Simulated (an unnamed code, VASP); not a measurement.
# Cross-check of Pt (monovacancy in Pt) between VASP and the unnamed code, part 2 of 2

One calculation is typed for both programs; each brings its own data sets. How far apart do they land? Of the first pair: The structure shown is the start of the unnamed-code relaxation below; VASP solves that cell, so the two are compared at the walk's first step.

VASP 6.6.1 and the unnamed code.

So far. Step 3 (VASP: single point, PBE with D3(BJ), start cell, pair 1): The run ends at a pressure of -1.71 GPa, with forces up to 0.80 eV/Å.

## 6. VASP: single point, PBE with D3(BJ), relaxed atoms in a fixed cell, pair 2

Level of this step: PBE with D3(BJ); plane waves and PAW (Pt) (VASP).

The same cell, functional, mesh and smearing now go to VASP, with its own data sets.

INCAR reads:

```
SYSTEM = Pt
PREC = Accurate
ENCUT = 400
EDIFF = 1E-06
NELM = 120
ISMEAR = 1
SIGMA = 0.1
LREAL = Auto
ALGO = Normal
GGA = PE
IVDW = 12
NBANDS = 368
LASPH = .TRUE.
LORBIT = 11
LWAVE = .FALSE.
LCHARG = .FALSE.
ISIF = 2
GGA_COMPAT = .FALSE.
KPAR = 4
```

POSCAR reads:

```
Pt
1.0
    0.0000000000      7.8563567700      7.8563567700
    7.8563567700      0.0000000000      7.8563567700
    7.8563567700      7.8563567700      0.0000000000
Pt
63
Direct
    0.0000000000      0.0000000000      0.0000000000
    0.0000000000      0.0000000000      0.2504520679
    0.0000000000      0.0000000000      0.5000000000
    0.0000000000      0.0000000000      0.7495479321
    0.0000000000      0.2504520679      0.0000000000
    0.9980735485      0.2509094974      0.2509094974
    0.9980735485      0.2509094974      0.5001074568
    0.0000000000      0.2504520679      0.7495479321
    0.0000000000      0.5000000000      0.0000000000
    0.9980735485      0.5001074568      0.2509094974
    0.0000000000      0.5000000000      0.5000000000
    0.0019264515      0.4998925432      0.7490905026
    0.0000000000      0.7495479321      0.0000000000
    0.0000000000      0.7495479321      0.2504520679
    0.0019264515      0.7490905026      0.4998925432
    0.0019264515      0.7490905026      0.7490905026
    0.2504520679      0.0000000000      0.0000000000
    0.2509094974      0.9980735485      0.2509094974
    0.2509094974      0.9980735485      0.5001074568
    0.2504520679      0.0000000000      0.7495479321
    0.2509094974      0.2509094974      0.9980735485
    0.2500000000      0.2500000000      0.2500000000
    0.2509094974      0.2509094974      0.5001074568
    0.2506142350      0.2506142350      0.7493857650
    0.2509094974      0.5001074568      0.9980735485
    0.2509094974      0.5001074568      0.2509094974
    0.2572308641      0.5000000000      0.5000000000
    0.2572308641      0.5000000000      0.7427691359
    0.2504520679      0.7495479321      0.0000000000
    0.2506142350      0.7493857650      0.2506142350
    0.2572308641      0.7427691359      0.5000000000
    0.2506142350      0.7493857650      0.7493857650
    0.5000000000      0.0000000000      0.0000000000
    0.5001074568      0.9980735485      0.2509094974
    0.5000000000      0.0000000000      0.5000000000
    0.4998925432      0.0019264515      0.7490905026
    0.5001074568      0.2509094974      0.9980735485
    0.5001074568      0.2509094974      0.2509094974
    0.5000000000      0.2572308641      0.5000000000
    0.5000000000      0.2572308641      0.7427691359
    0.5000000000      0.5000000000      0.0000000000
    0.5000000000      0.5000000000      0.2572308641
    0.5000000000      0.5000000000      0.7427691359
    0.4998925432      0.7490905026      0.0019264515
    0.5000000000      0.7427691359      0.2572308641
    0.5000000000      0.7427691359      0.5000000000
    0.4998925432      0.7490905026      0.7490905026
    0.7495479321      0.0000000000      0.0000000000
    0.7495479321      0.0000000000      0.2504520679
    0.7490905026      0.0019264515      0.4998925432
    0.7490905026      0.0019264515      0.7490905026
    0.7495479321      0.2504520679      0.0000000000
    0.7493857650      0.2506142350      0.2506142350
    0.7427691359      0.2572308641      0.5000000000
    0.7493857650      0.2506142350      0.7493857650
    0.7490905026      0.4998925432      0.0019264515
    0.7427691359      0.5000000000      0.2572308641
    0.7427691359      0.5000000000      0.5000000000
    0.7490905026      0.4998925432      0.7490905026
    0.7490905026      0.7490905026      0.0019264515
    0.7493857650      0.7493857650      0.2506142350
    0.7490905026      0.7490905026      0.4998925432
    0.7500000000      0.7500000000      0.7500000000
```

KPOINTS reads:

```
Automatic mesh
0
Gamma
3 3 3
0 0 0
```

The projector-augmented-wave data sets are Pt (PBE family, release 64).

Launch:

```
> mpirun -np 8 vasp_std
```

The log of the run:

```text
[banner, memory and clock lines left out]
running    8 mpi-ranks, on    1 nodes
[...]
[... a notice as in an earlier step ...]

 LDA part: xc-table for (Slater+PW92), standard interpolation
 POSCAR, INCAR and KPOINTS ok, starting setup
[...]
entering main loop
       N       E                     dE             d eps       ncg     rms          rms(c)
DAV:   1     0.367230550967E+04    0.36723E+04   -0.27399E+05  2952   0.134E+03
DAV:   2    -0.202552141897E+03   -0.38749E+04   -0.36864E+04  3136   0.325E+02
DAV:   3    -0.400349191653E+03   -0.19780E+03   -0.17669E+03  3384   0.632E+01
DAV:   4    -0.406993846552E+03   -0.66447E+01   -0.65099E+01  3392   0.111E+01
[...]
DAV:  18    -0.383289555461E+03    0.11824E-04   -0.41823E-05  3240   0.191E-02    0.446E-02
DAV:  19    -0.383289551594E+03    0.38672E-05   -0.22629E-05  3152   0.140E-02    0.216E-02
DAV:  20    -0.383289551571E+03    0.22694E-07   -0.45752E-06  2752   0.576E-03
   1 F= -.43135890E+03 E0= -.43133831E+03  d E =-.617573E-01
```

Hardware: 8 MPI ranks of AMD EPYC 7R43 (Zen 3), shared host.

From OUTCAR (step 6):

```text
 Edisp (eV)  -48.06935

  Total     -13.43758   -13.43758   -13.43758     0.00000     0.00000    -0.00000
  in kB     -22.19923   -22.19923   -22.19923     0.00000     0.00000    -0.00000
  external pressure =      -22.20 kB  Pullay stress =        0.00 kB

 POSITION                                       TOTAL-FORCE (eV/Angst)
 -----------------------------------------------------------------------------------
      0.00000      0.00000      0.00000        -0.000000      0.000000      0.000000
      1.96764      1.96764      0.00000         0.004644      0.004644      0.000000
      3.92818      3.92818      0.00000        -0.000000      0.000000      0.000000
      5.88872      5.88872      0.00000        -0.004644     -0.004644      0.000000
      1.96764      0.00000      1.96764         0.004644      0.000000      0.004644
      3.94247      9.81246      9.81246         0.019116     -0.005767     -0.005767
      5.90026     11.77024      9.81246         0.005767     -0.019116     -0.005767
      7.85636      5.88872      1.96764        -0.000000     -0.004644      0.004644
      3.92818      0.00000      3.92818        -0.000000      0.000000      0.000000
      5.90026      9.81246     11.77024         0.005767     -0.005767     -0.019116
      7.85636      3.92818      3.92818        -0.000000      0.000000      0.000000
      9.81246      5.90026      3.94247        -0.005767      0.005767      0.019116
      5.88872      0.00000      5.88872        -0.004644      0.000000     -0.004644
      7.85636      1.96764      5.88872        -0.000000      0.004644     -0.004644
[...]
-----------------------------------------------------------------------------------
    total drift:                                0.000000      0.000000      0.000000

  FREE ENERGIE OF THE ION-ELECTRON SYSTEM (eV)
  ---------------------------------------------------
  free  energy   TOTEN  =      -431.3588990754 eV

  energy  without entropy=     -431.2971417274  energy(sigma->0) =     -431.33831329

[... 1 further part left out ...]
```

The run ends at a pressure of -2.22 GPa, with forces up to 0.032 eV/Å.

## 7. Comparison

What differs besides the data sets and the points named for the pairs above, as far as they apply: the data sets hold 1134 valence electrons in the unnamed code (on its default PAW (the set named soft_2) files) and 630 in VASP. Total energies have different zeros and are not compared.

The largest component of a force difference here is 3 meV/Å. VASP's last cycles still show a density residual of 2e-03, so its state may not be settled.

## 8. What came out

```json
{"r.m.s. force difference (single point, PBE with D3(BJ), start cell, pair 1)": "1.5 % of the r.m.s. force", "r.m.s. force difference (single point, PBE with D3(BJ), relaxed atoms in a fixed cell, pair 2)": "1.3 meV/Å"}
```

What this shows: The r.m.s. force difference is 1.5 % of the r.m.s. force (single point, PBE with D3(BJ), start cell, pair 1), within the 3 % picked in this series as the mark of a large difference. The data sets hold unlike numbers of valence electrons (1134 in the unnamed code and 630 in VASP), so part of the differences may come from the potentials. How closely two codes agree says nothing of how well the functional describes the real material.

[Lines on the potential files, build, host, timing and source positions are cut from VASP's logs without a mark.]

[Logs are printed without paths, hosts, clocks, repeated set-up lines and the standing remarks that a program may print on its own settings, such as how far it seeks lower states.]

[Hosts, paths, dates, database ids (printed as entryN), source tags and the programs' standing remarks are cut or masked in the printed files.]

[VASP runs that did not converge can be left out without a line of their own.]
